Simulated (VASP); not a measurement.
# Al17N16 (a cell with a defect) in VASP: notebook, part 3 of 4

VASP 6.6.1. Earlier steps stand in the parts before.

### Step 4. Single point, LDA

INCAR reads:

```
PREC = Accurate
ENCUT = 520
EDIFF = 1E-6
ISMEAR = -1
SIGMA = 0.01
LREAL = Auto
LASPH = T
NELM = 120
ALGO = Normal
ISIF = 2
LWAVE = F
LCHARG = F
NELECT = 130.0
NBANDS = 88
GGA_COMPAT = F
```

KPOINTS reads:

```
Automatic mesh
0
Gamma
  1 1 1
  0.25 0.25 0.25
```

POSCAR reads:

```
Al17N16
1.0
    6.2595139100      0.0000000600      0.0000000000
   -3.1297570100      5.4208980300      0.0000000000
    0.0000000000      0.0000000000     10.0348065900
Al N
17 16
Direct
    0.4196261300      0.2290553100      0.2228477300
    0.1549988000      0.3288789900      0.4995165500
    0.3222269400      0.1608359400      0.7543353400
    0.1670597700      0.3345017800      0.9974278600
    0.3318226700      0.6750973100      0.2509119000
    0.1267877300      0.8134598200      0.4927649500
    0.3216830900      0.6619448600      0.7514412800
    0.1837559700      0.8465394500      0.9902158400
    0.8189164900      0.1745041600      0.2541052700
    0.6260197300      0.2900608000      0.5216497400
    0.8298360100      0.1596605700      0.7570491100
    0.6892061100      0.3552390300      0.9859135600
    0.7589186900      0.6014739500      0.3145882200
    0.6331292100      0.8257592400      0.5149625800
    0.8247695600      0.6635778500      0.7403989200
    0.6694861800      0.8299928200      0.9990249700
    0.0427785600     -0.0431482200      0.2582024900
    0.3228233400      0.1665429400      0.4209134200
    0.1669238400      0.3128985200      0.1933897800
    0.3452529500      0.1854771500      0.9412831600
    0.1604064000      0.3265566900      0.6886534800
    0.3103838900      0.6604612400      0.4384837600
    0.2682484600      0.9034560100      0.1684525800
    0.3333940100      0.6643321300      0.9409877900
    0.1637973700      0.8326910300      0.6866200600
    0.8127420800      0.1573433800      0.4421864700
    0.7346400500      0.3863967000      0.1801440800
    0.8352740700      0.1668094100      0.9457837200
    0.6548515100      0.3136190900      0.7051012500
    0.7672644800      0.6222843800      0.4950496700
    0.6814249100      0.8304699600      0.1960558100
    0.8485190800      0.6853952400      0.9335705400
    0.6542913800      0.8328672000      0.6991942800
```

Potentials or basis: VASP PAW LDA potentials, release 64 (Al, N).

Started as:

```sh
$ cat potpaw_LDA.64/Al/POTCAR potpaw_LDA.64/N/POTCAR > POTCAR
$ mpirun -np 1 vasp_std > vasp.out
```

OUTCAR:

```text
PREC = Accurate
   ENCUT = 520
   EDIFF = 1E-6
   ISMEAR = -1
   LREAL = Auto
   LASPH = T
   NELM = 120
   ISIF = 2
   NELECT = 130.0

 ion  position               nearest neighbor table
   1  0.420  0.229  0.223-  27 1.76  23 1.85  19 1.92  18 2.06  17 2.14  13 2.42   9 2.70  12 2.79
                             4 3.02   5 3.12   8 3.13  10 3.21   5 3.24
   2  0.155  0.329  0.500-  21 1.90  22 1.90  26 1.94  18 1.96  14 3.06   9 3.06  10 3.09   7 3.11
                             5 3.12   6 3.13  11 3.13   3 3.14   6 3.14  17 3.19  10 3.20  14 3.21
   3  0.322  0.161  0.754-  29 1.87  20 1.88  21 1.89  25 1.90  10 2.86   8 2.92   4 3.02  12 3.06
                            11 3.08  15 3.12   7 3.12   2 3.14   7 3.14  15 3.15  11 3.18   6 3.23
   4  0.167  0.335  0.997-  20 1.86  28 1.87  24 1.88  19 1.97   1 3.02   3 3.02  11 3.03   7 3.04
                            12 3.06   8 3.11  16 3.12  16 3.14   5 3.14   8 3.15   9 3.19  12 3.21
   5  0.332  0.675  0.251-  23 1.86  22 1.89  31 1.98  19 2.05  13 3.00   6 3.07   9 3.09  17 3.10
                            14 3.11   1 3.12   2 3.12  16 3.12   8 3.14   4 3.14   9 3.17   1 3.24
   6  0.127  0.813  0.493-  22 1.91  30 1.95  25 1.96  18 2.05  17 2.66  13 2.68  15 2.98   5 3.07
                            10 3.07   2 3.13  14 3.14  14 3.14   2 3.14   7 3.21  10 3.22   3 3.23
   7  0.322  0.662  0.751-  33 1.88  25 1.90  24 1.90  21 1.92  14 2.91   8 2.97   4 3.04   2 3.11
                            11 3.11  15 3.12  16 3.12   3 3.12   3 3.14  15 3.15  11 3.15   6 3.21
   8  0.184  0.847  0.990-  23 1.85  24 1.87  20 1.90  32 1.90   3 2.92   7 2.97  17 3.02  12 3.09
                            16 3.09   4 3.11   1 3.13   5 3.14   4 3.15  16 3.17  15 3.17  12 3.17
   9  0.819  0.175  0.254-  27 1.81  26 1.89  31 1.97  19 1.99  17 2.39   1 2.70  13 2.94   2 3.06
                             5 3.09  16 3.17  10 3.17   5 3.17  12 3.18   4 3.19  14 3.23
  10  0.626  0.290  0.522-  30 1.83  29 1.85  26 1.91  18 1.94  13 2.68   3 2.86  14 2.93  11 2.99
                            15 2.99   6 3.07   2 3.09   9 3.17   2 3.20   1 3.21   6 3.22  14 3.33
  11  0.830  0.160  0.757-  29 1.86  33 1.87  28 1.89  21 1.92  12 2.94  10 2.99  16 3.02   4 3.03
                            14 3.04   3 3.08  15 3.09   7 3.11   2 3.13   7 3.15  15 3.17   3 3.18
  12  0.689  0.355  0.986-  28 1.86  32 1.87  20 1.92  27 1.97   1 2.79  11 2.94  15 2.98  16 3.04
                             3 3.06   4 3.06   8 3.09   8 3.17   9 3.18   4 3.21  16 3.23
  13  0.759  0.601  0.315-  30 1.81  27 1.86  31 2.10  17 2.11   1 2.42  10 2.68   6 2.68  14 2.78
                             9 2.94   5 3.00
  14  0.633  0.826  0.515-  33 1.85  30 1.85  22 1.91  26 1.94  13 2.78   7 2.91  10 2.93  15 2.97
                            11 3.04   2 3.06   5 3.11   6 3.14   6 3.14   2 3.21   9 3.23  10 3.33
  15  0.825  0.664  0.740-  33 1.89  25 1.92  29 1.93  32 1.94  30 2.48  14 2.97   6 2.98  12 2.98
                            10 2.99  11 3.09   3 3.12   7 3.12  16 3.13   7 3.15   3 3.15   8 3.17
  16  0.669  0.830  0.999-  32 1.88  28 1.90  24 1.91  31 1.98  11 3.02  12 3.04   8 3.09   7 3.12
                             5 3.12   4 3.12  15 3.13   4 3.14   8 3.17   9 3.17  12 3.23  17 3.32
  17  0.043  0.957  0.258-  23 1.84  19 2.06  31 2.08  13 2.11   1 2.14  18 2.27   9 2.39   6 2.66
                             8 3.02   5 3.10   2 3.19  16 3.32   4 3.35
  18  0.323  0.167  0.421-  10 1.94   2 1.96   6 2.05   1 2.06  17 2.27
  19  0.167  0.313  0.193-   1 1.92   4 1.97   9 1.99   5 2.05  17 2.06
  20  0.345  0.185  0.941-   4 1.86   3 1.88   8 1.90  12 1.92
  21  0.160  0.327  0.689-   3 1.89   2 1.90  11 1.92   7 1.92
  22  0.310  0.660  0.438-   5 1.89   2 1.90   6 1.91  14 1.91
  23  0.268  0.903  0.168-  17 1.84   8 1.85   1 1.85   5 1.86
  24  0.333  0.664  0.941-   8 1.87   4 1.88   7 1.90  16 1.91
  25  0.164  0.833  0.687-   7 1.90   3 1.90  15 1.92   6 1.96
  26  0.813  0.157  0.442-   9 1.89  10 1.91  14 1.94   2 1.94
  27  0.735  0.386  0.180-   1 1.76   9 1.81  13 1.86  12 1.97
  28  0.835  0.167  0.946-  12 1.86   4 1.87  11 1.89  16 1.90
  29  0.655  0.314  0.705-  10 1.85  11 1.86   3 1.87  15 1.93
  30  0.767  0.622  0.495-  13 1.81  10 1.83  14 1.85   6 1.95  15 2.48
  31  0.681  0.830  0.196-   9 1.97   5 1.98  16 1.98  17 2.08  13 2.10
  32  0.849  0.685  0.934-  12 1.87  16 1.88   8 1.90  15 1.94
  33  0.654  0.833  0.699-  14 1.85  11 1.87   7 1.88  15 1.89

  LATTYP: Found a hexagonal cell.
 ALAT       =     6.2595139100
 C/A-ratio  =     1.6031287308

  Lattice vectors:

[... 172 lines left out ...]
   NELM   =    120;   NELMIN=  2; NELMDL= -5     # of ELM steps
   EDIFF  = 0.1E-05   stopping-criterion for ELM
   LREAL  =      T    real-space projection
   EDIFFG = 0.1E-04   stopping-criterion for IOM
   NSW    =      0    number of steps for IOM
   IBRION =     -1    ionic relax: 0-MD 1-quasi-New 2-CG
   NFREE  =      0    steps in history (QN), initial steepest desc. (CG)
   ISIF   =      2    stress and relaxation
   ISYM   =      2    0-nonsym 1-usesym 2-fastsym
   POTIM  = 0.5000    time-step for ionic-motion
   TEBEG  =    0.0;   TEEND  =   0.0 temperature during run
   PSTRESS=    0.0 pullay stress
   NELECT =     130.0000    total number of electrons
   NUPDOWN=      -1.0000    fix difference up-down
   EMIN   =  10.00;   EMAX   =-10.00  energy-range for DOS
   EFERMI =   0.00;   METHOD = LEGACY
   ISMEAR =    -1;   SIGMA  =   0.01  broadening in eV -4-tet -1-fermi 0-gaus
   EFERMI_NEDOS =   21; number of points for ismear=-14 and -15
   IALGO  =     38    algorithm
   IMIX   =      4    mixing-type and parameters
     AMIX     =   0.40;   BMIX     =  1.00
     AMIX_MAG =   1.60;   BMIX_MAG =  1.00
  volume/ion in A,a.u.               =      10.32        69.63
  Fermi-wavevector in a.u.,A,eV,Ry     =   1.187633  2.244301 19.190645  1.410473
  Thomas-Fermi vector in A             =   2.323780
   LORBIT       =      0    0 simple, 1 ext, 2 COOP (PROOUT), +10 PAW based schemes
   GGA     = CA    functional components
   LHFCALC =     F    Hartree Fock is set to
   AEXX    =    0.0000 exact exchange contribution
   IVDW    =     0    specifies the selected vdW correction
   LEPSILON=     F    determine dielectric tensor
   LRPA    =     F    only Hartree local field effects (RPA)
 non-spin polarized calculation
  energy-cutoff  :      520.00
  volume of cell :      340.50
 maximum number of plane-waves:      9148
 NGX is ok and might be reduce to    48
   NGX = 23   NGY = 23   NGZ = 37

 number of electron     130.0000005 magnetization

 Free energy of the ion-electron system (eV)
  ---------------------------------------------------
  ext. energy  EPLUGINS =         0.00000000
  ---------------------------------------------------
  free energy    TOTEN  =      -267.88245050 eV

  energy without entropy =     -267.88245050  energy(sigma->0) =     -267.88245050

 E-fermi :   9.0143     XC(G=0): -11.3148

 val. band max:        8.7344876622   @ k =  -0.2500  -0.2500   0.2500
 cond. band min:       9.9040902850   @ k =   0.2500   0.5000   0.2500
 fundamental gap:      1.1696026228
 Fermi energy:         9.0142909592

 k-point     1 :       0.2500    0.2500    0.2500
  band No.  band energies     occupation
      1      -8.7450      2.00000
      2      -8.1160      2.00000
      3      -7.9730      2.00000
      4      -7.7173      2.00000
      5      -7.3989      2.00000
      6      -7.2306      2.00000
[... 469 lines left out ...]
     76      12.8768      0.00000
     77      12.9313      0.00000
 [bands above 77 left out]

------------------------ aborting loop because EDIFF is reached ----------------------------------------

  FORCE on cell =-STRESS in cart. coord.  units (eV):
  Direction    XX          YY          ZZ          XY          YZ          ZX
  --------------------------------------------------------------------------------------
  -------------------------------------------------------------------------------------
  Total       -8.6579615     -8.1601154     -8.1176453      4.4188992     -6.3266491     -7.5108595
  in kB      -40.7385320    -38.3960039    -38.1961683     20.7923617    -29.7689470    -35.3410431
  external PRESSURE =     -39.1102347 kB  Pullay stress =       0.0000000 kB

 VOLUME and BASIS-vectors are now :
 -----------------------------------------------------------------------------
  energy-cutoff  :      520.00
  volume of cell :      340.50
      direct lattice vectors                 reciprocal lattice vectors
     6.259513910  0.000000060  0.000000000     0.159756813  0.092235641  0.000000000
    -3.129757010  5.420898030  0.000000000    -0.000000002  0.184471279  0.000000000
     0.000000000  0.000000000 10.034806590     0.000000000  0.000000000  0.099653141

 POSITION                                       TOTAL-FORCE (eV/Angst)
 -----------------------------------------------------------------------------------
      1.90977      1.24169      2.23623         0.089130     -0.286547     -0.148720
     -0.05909      1.78282      5.01255        -0.076397      0.058569      0.039014
      1.51361      0.87188      7.56961         0.124514     -0.023635      0.031844
     -0.00120      1.81330     10.00900        -0.098917      0.029958      0.041819
     -0.03584      3.65963      2.51785         0.107172     -0.053587      0.008461
     -1.75230      4.40968      4.94480        -0.003351      0.095620      0.089677
[... 25 lines left out ...]
      3.16620      3.71546      9.36820         0.172104     -0.185581     -0.004218
      1.48887      4.51489      7.01628        -0.242359      0.113725      0.003204
 -----------------------------------------------------------------------------------
    total drift:                                0.004457      0.000311     -0.001740

  FREE ENERGIE OF THE ION-ELECTRON SYSTEM (eV)
  ---------------------------------------------------
  free  energy   TOTEN  =      -267.8824505036 eV

  energy  without entropy=     -267.8824505036  energy(sigma->0) =     -267.88245050
```

Run time: 3.1 min. Hardware: 1 thread of Intel Xeon 6975P-C (Granite Rapids), shared host; peak memory 0.39 GiB.

What came out:

| Item | Value |
| --- | --- |
| Free energy | -267.8825 eV |
| Largest force | 0.426 eV/Å |

Forces on the atoms (eV/Å):
```
Al   0.089 -0.287 -0.149
Al  -0.076  0.059  0.039
Al   0.125 -0.024  0.032
Al  -0.099  0.030  0.042
Al   0.107 -0.054  0.008
Al  -0.003  0.096  0.090
Al   0.168 -0.036  0.034
Al  -0.080  0.147  0.060
Al   0.127 -0.026  0.021
Al  -0.049  0.060  0.072
Al   0.075 -0.096  0.028
Al  -0.153  0.041  0.026
Al   0.072  0.041  0.027
Al  -0.137  0.060  0.053
Al   0.118 -0.074  0.037
Al  -0.086  0.104  0.004
Al   0.119  0.068 -0.175
N    0.077 -0.107  0.176
N    0.009  0.179 -0.076
N    0.096 -0.135 -0.046
N   -0.169  0.090 -0.022
N    0.191 -0.057 -0.040
N   -0.331  0.096  0.028
N    0.188 -0.059 -0.073
N   -0.223  0.092 -0.042
N    0.109 -0.116  0.039
N   -0.353 -0.093  0.220
N    0.228 -0.090 -0.052
N   -0.102  0.101 -0.013
N    0.097 -0.024 -0.410
N   -0.064  0.087  0.064
N    0.172 -0.186 -0.004
N   -0.242  0.114  0.003
```

Levels at points of the mesh, in eV from the Fermi level:
```csv
k point,band 61,band 62,band 63,band 64,band 65,band 66,band 67,band 68,band 69,band 70
"(0.25, 0.25, 0.25)",-3.44,-3.39,-3.23,-3.01,-0.31,0.99,1.78,2.28,2.69,2.83
```

Caveat: the k points lie up to 0.58 Å⁻¹ apart; the cell carries a net charge on a neutralising background, which shifts energy and pressure; the cell is charged against a uniform background, so pressure and absolute levels hang on convention.

(Continued in part 4 of 4.)
